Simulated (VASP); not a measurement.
# MoRh in VASP: single point with r2SCAN

Aim: the single point of MoRh with r2SCAN.

Program: VASP 6.6.1. These are calculated values, not measurements. Logs are shortened: lines on timing, memory, paths and dates and some standing lists are left out, and cuts for length are marked.

## (1) The cell of the first run

The typed cell holds 2 atoms: a = 2.795 Å, b = 2.795 Å, c = 4.437 Å, α = 90.00°, β = 90.00°, γ = 120.00°.

## (2) Single point, r2SCAN

File POSCAR:

```
MoRh
1.0
    2.7954327600      0.0000000000      0.0000000000
   -1.3977163800      2.4209157800      0.0000000000
    0.0000000000      0.0000000000      4.4373670000
Mo Rh
1 1
Direct
    0.0141597811      0.0103769464      0.5000000000
    0.3473865389      0.6769430636      0.0000000000
```

File INCAR.step1:

```
SYSTEM = MoRh
  PREC = Accurate
  ENCUT = 520
  ISMEAR = -1
  SIGMA = 0.1
  LREAL = .FALSE.
  LASPH = .TRUE.
  NELM = 80
  NBANDS = 22
  GGA = PE
  ALGO = Normal
  EDIFF = 1E-4
  LWAVE = .TRUE.
  LCHARG = .FALSE.
```

File INCAR.step2:

```
SYSTEM = MoRh
  PREC = Accurate
  ENCUT = 520
  EDIFF = 1E-6
  ISMEAR = -1
  SIGMA = 0.1
  LREAL = .FALSE.
  LASPH = .TRUE.
  NELM = 80
  ALGO = Normal
  ISIF = 2
  LWAVE = .FALSE.
  LCHARG = .FALSE.
  METAGGA = R2SCAN
  LMIXTAU = .TRUE.
  NBANDS = 22
  ISTART = 1
```

File KPOINTS:

```
regular mesh
0
G
  7 7 4
  0 0 0
```

Potentials or basis: VASP PAW PBE potentials, release 64 (Mo_sv, Rh_pv).

Command:

```bash
cat potpaw_PBE.64/Mo_sv/POTCAR potpaw_PBE.64/Rh_pv/POTCAR > POTCAR
cp INCAR.step1 INCAR
mpirun -np 1 vasp_std > vasp.out
cp INCAR.step2 INCAR
mpirun -np 1 vasp_std > vasp.out
```

OUTCAR:

```text
SYSTEM = MoRh
   PREC = Accurate
   ENCUT = 520
   EDIFF = 1E-6
   ISMEAR = -1
   LREAL = .FALSE.
   LASPH = .TRUE.
   NELM = 80
   ISIF = 2
   METAGGA = R2SCAN
   ISTART = 1

 ion  position               nearest neighbor table
   1  0.014  0.010  0.500-   2 2.74   2 2.74   2 2.74   2 2.74   2 2.74   2 2.74
   2  0.347  0.677  0.000-   1 2.74   1 2.74   1 2.74   1 2.74   1 2.74   1 2.74

  LATTYP: Found a hexagonal cell.
 ALAT       =     2.7954327600
 C/A-ratio  =     1.5873631673

  Lattice vectors:

 A1 = (   2.7954327600,   0.0000000000,   0.0000000000)
 A2 = (  -1.3977163800,   2.4209157800,   0.0000000000)
 A3 = (   0.0000000000,   0.0000000000,   4.4373670000)

Analysis of symmetry for initial positions (statically):
=====================================================================
 Subroutine PRICEL returns:
 Original cell was already a primitive cell.

 Routine SETGRP: Setting up the symmetry group for a
 hexagonal supercell.

 Subroutine GETGRP returns: Found  2 space group operations
 (whereof  2 operations were pure point group operations)
 out of a pool of 24 trial point group operations.

The static configuration has the point symmetry C_1h.

Analysis of symmetry for dynamics (positions and initial velocities):
=====================================================================
 Subroutine PRICEL returns:
 Original cell was already a primitive cell.

 Routine SETGRP: Setting up the symmetry group for a
 hexagonal supercell.

 Subroutine GETGRP returns: Found  2 space group operations
 (whereof  2 operations were pure point group operations)
 out of a pool of 24 trial point group operations.

The dynamic configuration has the point symmetry C_1h.

 Subroutine INISYM returns: Found  2 space group operations
 (whereof  2 operations are pure point group operations),
 and found     1 'primitive' translations

----------------------------------------------------------------------------------------

                                     Primitive cell

  volume of cell :      30.0299

  direct lattice vectors                    reciprocal lattice vectors
     2.795432760  0.000000000  0.000000000     0.357726365  0.206533414  0.000000000
    -1.397716380  2.420915780  0.000000000     0.000000000  0.413066827  0.000000000
     0.000000000  0.000000000  4.437367000     0.000000000  0.000000000  0.225358867

  length of vectors
     2.795432760  2.795432756  4.437367000     0.413066827  0.413066827  0.225358867

  position of ions in fractional coordinates (direct lattice)
     0.014159781  0.010376946  0.500000000
     0.347386539  0.676943064  0.000000000

  ion indices of the primitive-cell ions
   primitive index   ion index
                 1           1
                 2           2

----------------------------------------------------------------------------------------

 KPOINTS: regular mesh

Automatic generation of k-mesh.
 Grid dimensions read from file:
 generate k-points for:    7    7    4

 Generating k-lattice:

  Cartesian coordinates                     Fractional coordinates (reciprocal lattice)
     0.051103766  0.029504773  0.000000000     0.142857143 -0.000000000  0.000000000
     0.000000000  0.059009547  0.000000000     0.000000000  0.142857143  0.000000000
     0.000000000  0.000000000  0.056339717     0.000000000  0.000000000  0.250000000

  Length of vectors
     0.059009547  0.059009547  0.056339717

  Shift w.r.t. Gamma in fractional coordinates (k-lattice)
     0.000000000  0.000000000  0.000000000

 Subroutine IBZKPT returns following result:
 ===========================================

 Found     75 irreducible k-points:

 Following reciprocal coordinates:
            Coordinates               Weight
  0.000000  0.000000  0.000000      1.000000
  0.142857  0.000000  0.000000      2.000000
  0.000000  0.142857  0.000000      2.000000
 -0.142857  0.142857  0.000000      2.000000
  0.285714  0.000000  0.000000      2.000000
  0.000000  0.285714  0.000000      2.000000
[... 16 lines left out ...]
  0.285714  0.285714  0.000000      2.000000
 -0.285714 -0.428571  0.000000      2.000000
 [... further k-points ...]
   k-points           NKPTS =     75   k-points in BZ     NKDIM =     75   number of bands    NBANDS=     22
   number of dos      NEDOS =    301   number of ions     NIONS =      2
   total plane-waves  NPLWV =  20736
   dimension x,y,z NGX =    24 NGY =   24 NGZ =   36
   dimension x,y,z NGXF=    48 NGYF=   48 NGZF=   72
   ions per type =               1   1
   NGX,Y,Z   is equivalent  to a cutoff of  14.27, 14.27, 13.49 a.u.
   NGXF,Y,Z  is equivalent  to a cutoff of  28.55, 28.55, 26.97 a.u.
 SYSTEM =  MoRh
   PREC   = accura    normal or accurate (medium, high low for compatibility)
   ISTART =      1    job   : 0-new  1-cont  2-samecut
   ICHARG =      0    charge: 1-file 2-atom 10-const
   ISPIN  =      1    spin polarized calculation?
   LNONCOLLINEAR =      F non collinear calculations
   LSORBIT =      F    spin-orbit coupling
   LASPH  =      T    aspherical Exc in radial PAW
   ENCUT  =  520.0 eV  38.22 Ry    6.18 a.u.   5.20  5.20  8.25*2*pi/ulx,y,z
   NELM   =     80;   NELMIN=  2; NELMDL=  0     # of ELM steps
   EDIFF  = 0.1E-05   stopping-criterion for ELM
   LREAL  =      F    real-space projection
   EDIFFG = 0.1E-04   stopping-criterion for IOM
   NSW    =      0    number of steps for IOM
   IBRION =     -1    ionic relax: 0-MD 1-quasi-New 2-CG
   NFREE  =      0    steps in history (QN), initial steepest desc. (CG)
   ISIF   =      2    stress and relaxation
   ISYM   =      2    0-nonsym 1-usesym 2-fastsym
   POTIM  = 0.5000    time-step for ionic-motion
   TEBEG  =    0.0;   TEEND  =   0.0 temperature during run
   PSTRESS=    0.0 pullay stress
   NELECT =      29.0000    total number of electrons
   NUPDOWN=      -1.0000    fix difference up-down
   EMIN   =  10.00;   EMAX   =-10.00  energy-range for DOS
   EFERMI =   0.00;   METHOD = LEGACY
   ISMEAR =    -1;   SIGMA  =   0.10  broadening in eV -4-tet -1-fermi 0-gaus
   EFERMI_NEDOS =   21; number of points for ismear=-14 and -15
   IALGO  =     38    algorithm
   IMIX   =      4    mixing-type and parameters
     AMIX     =   0.40;   BMIX     =  1.00
     AMIX_MAG =   1.60;   BMIX_MAG =  1.00
  volume/ion in A,a.u.               =      15.01       101.33
  Fermi-wavevector in a.u.,A,eV,Ry     =   1.618165  3.057888 35.626283  2.618458
  Thomas-Fermi vector in A             =   2.712472
   LORBIT       =      0    0 simple, 1 ext, 2 COOP (PROOUT), +10 PAW based schemes
   METAGGA = R2SCAN    functional components
   LHFCALC =     F    Hartree Fock is set to
   AEXX    =    0.0000 exact exchange contribution
   IVDW    =     0    specifies the selected vdW correction
   LEPSILON=     F    determine dielectric tensor
   LRPA    =     F    only Hartree local field effects (RPA)
 non-spin polarized calculation
  energy-cutoff  :      520.00
  volume of cell :       30.03
 maximum number of plane-waves:       821
 NGX is ok and might be reduce to    24
   NGX = 11   NGY = 11   NGZ = 17

 number of electron      28.9999999 magnetization

 Free energy of the ion-electron system (eV)
  ---------------------------------------------------
  ext. energy  EPLUGINS =         0.00000000
  ---------------------------------------------------
  free energy    TOTEN  =       -50.39672500 eV

  energy without entropy =      -50.34105921  energy(sigma->0) =      -50.36889211

 E-fermi :  11.6752     XC(G=0): -14.7611

 val. band max:       11.6209458096   @ k =   0.0000   0.4286   0.5000
 cond. band min:      11.6850205282   @ k =   0.0000   0.0000   0.2500
 fundamental gap:      0.0640747186
 Fermi energy:        11.6752360243

 k-point     1 :       0.0000    0.0000    0.0000
  band No.  band energies     occupation
      1     -51.2222      2.00000
      2     -36.4896      2.00000
      3     -36.1755      2.00000
      4     -36.1754      2.00000
      5     -24.6361      2.00000
      6     -23.8734      2.00000
[... 14 lines left out ...]
     21      26.2548      0.00000
     22      29.0695      0.00000

 k-point     2 :       0.1429    0.0000    0.0000
  band No.  band energies     occupation
      1     -51.1873      2.00000
      2     -36.4766      2.00000
      3     -36.2529      2.00000
      4     -36.1943      2.00000
      5     -24.6086      2.00000
      6     -24.1067      2.00000
[... 14 lines left out ...]
     21      27.4669      0.00000
     22      29.1357      0.00000

 k-point     3 :       0.0000    0.1429    0.0000
  band No.  band energies     occupation
      1     -51.1873      2.00000
      2     -36.4766      2.00000
      3     -36.2529      2.00000
      4     -36.1942      2.00000
      5     -24.6086      2.00000
      6     -24.1067      2.00000
[... 14 lines left out ...]
     21      27.4662      0.00000
     22      29.1357      0.00000

 k-point     4 :      -0.1429    0.1429    0.0000
  band No.  band energies     occupation
      1     -51.1873      2.00000
      2     -36.4766      2.00000
      3     -36.2529      2.00000
      4     -36.1943      2.00000
      5     -24.6086      2.00000
      6     -24.1067      2.00000
[... 14 lines left out ...]
     21      27.4665      0.00000
     22      29.1357      0.00000

 k-point     5 :       0.2857    0.0000    0.0000
  band No.  band energies     occupation
      1     -51.1080      2.00000
      2     -36.4474      2.00000
      3     -36.4245      2.00000
      4     -36.2363      2.00000
      5     -24.6117      2.00000
      6     -24.5462      2.00000
[... 417 lines left out ...]
 k-point    22 :       0.4286    0.4286    0.0000
  band No.  band energies     occupation
      1     -51.0256      2.00000
      2     -36.5549      2.00000
      3     -36.4174      2.00000
      4     -36.3228      2.00000
      5     -24.9830      2.00000
      6     -24.4811      2.00000
[... 14 lines left out ...]
     21      23.4460      0.00000
     22      24.2927      0.00000

 k-point    23 :       0.2857    0.2857    0.0000
  band No.  band energies     occupation
      1     -51.0177      2.00000
      2     -36.5015      2.00000
      3     -36.4146      2.00000
      4     -36.3985      2.00000
      5     -24.8265      2.00000
      6     -24.5218      2.00000
[... 14 lines left out ...]
     21      24.6341      0.00000
     22      25.5746      0.00000

 k-point    24 :      -0.2857   -0.4286    0.0000
  band No.  band energies     occupation
      1     -51.0177      2.00000
      2     -36.5016      2.00000
      3     -36.4146      2.00000
      4     -36.3984      2.00000
      5     -24.8265      2.00000
      6     -24.5219      2.00000
[... 14 lines left out ...]
     21      24.6342      0.00000
     22      25.5750      0.00000

 [... further k-points ...]
[... 5 lines left out ...]
  --------------------------------------------------------------------------------------
  -------------------------------------------------------------------------------------
  Total       -1.5022455     -1.5011080     -0.8768720     -0.0005030      0.0000000      0.0000000
  in kB      -80.1488729    -80.0881837    -46.7835004     -0.0268373      0.0000000      0.0000000
  external PRESSURE =     -69.0068523 kB  Pullay stress =       0.0000000 kB

 VOLUME and BASIS-vectors are now :
 -----------------------------------------------------------------------------
  energy-cutoff  :      520.00
  volume of cell :       30.03
      direct lattice vectors                 reciprocal lattice vectors
     2.795432760  0.000000000  0.000000000     0.357726365  0.206533414  0.000000000
    -1.397716380  2.420915780  0.000000000     0.000000000  0.413066827  0.000000000
     0.000000000  0.000000000  4.437367000     0.000000000  0.000000000  0.225358867

 POSITION                                       TOTAL-FORCE (eV/Angst)
 -----------------------------------------------------------------------------------
      0.02508      0.02512      2.21868        -0.000732     -0.001140      0.000000
      0.02492      1.63882      0.00000         0.000732      0.001140      0.000000
 -----------------------------------------------------------------------------------
    total drift:                               -0.000002     -0.000004     -0.000000

  FREE ENERGIE OF THE ION-ELECTRON SYSTEM (eV)
  ---------------------------------------------------
  free  energy   TOTEN  =       -50.3967250033 eV

  energy  without entropy=      -50.3410592137  energy(sigma->0) =      -50.36889211
```

Wall time 94 s (1 thread of Intel Xeon Platinum 8375C at 2.90GHz (Ice Lake), shared host); peak memory 0.19 GiB.

What came out:

```yaml
Free_energy: -50.3967 eV
Pressure: -6.9 GPa
```

Caveat: the k points lie up to 0.37 Å⁻¹ apart; the PAW data sets were made with another functional, which shifts forces and pressure a little.
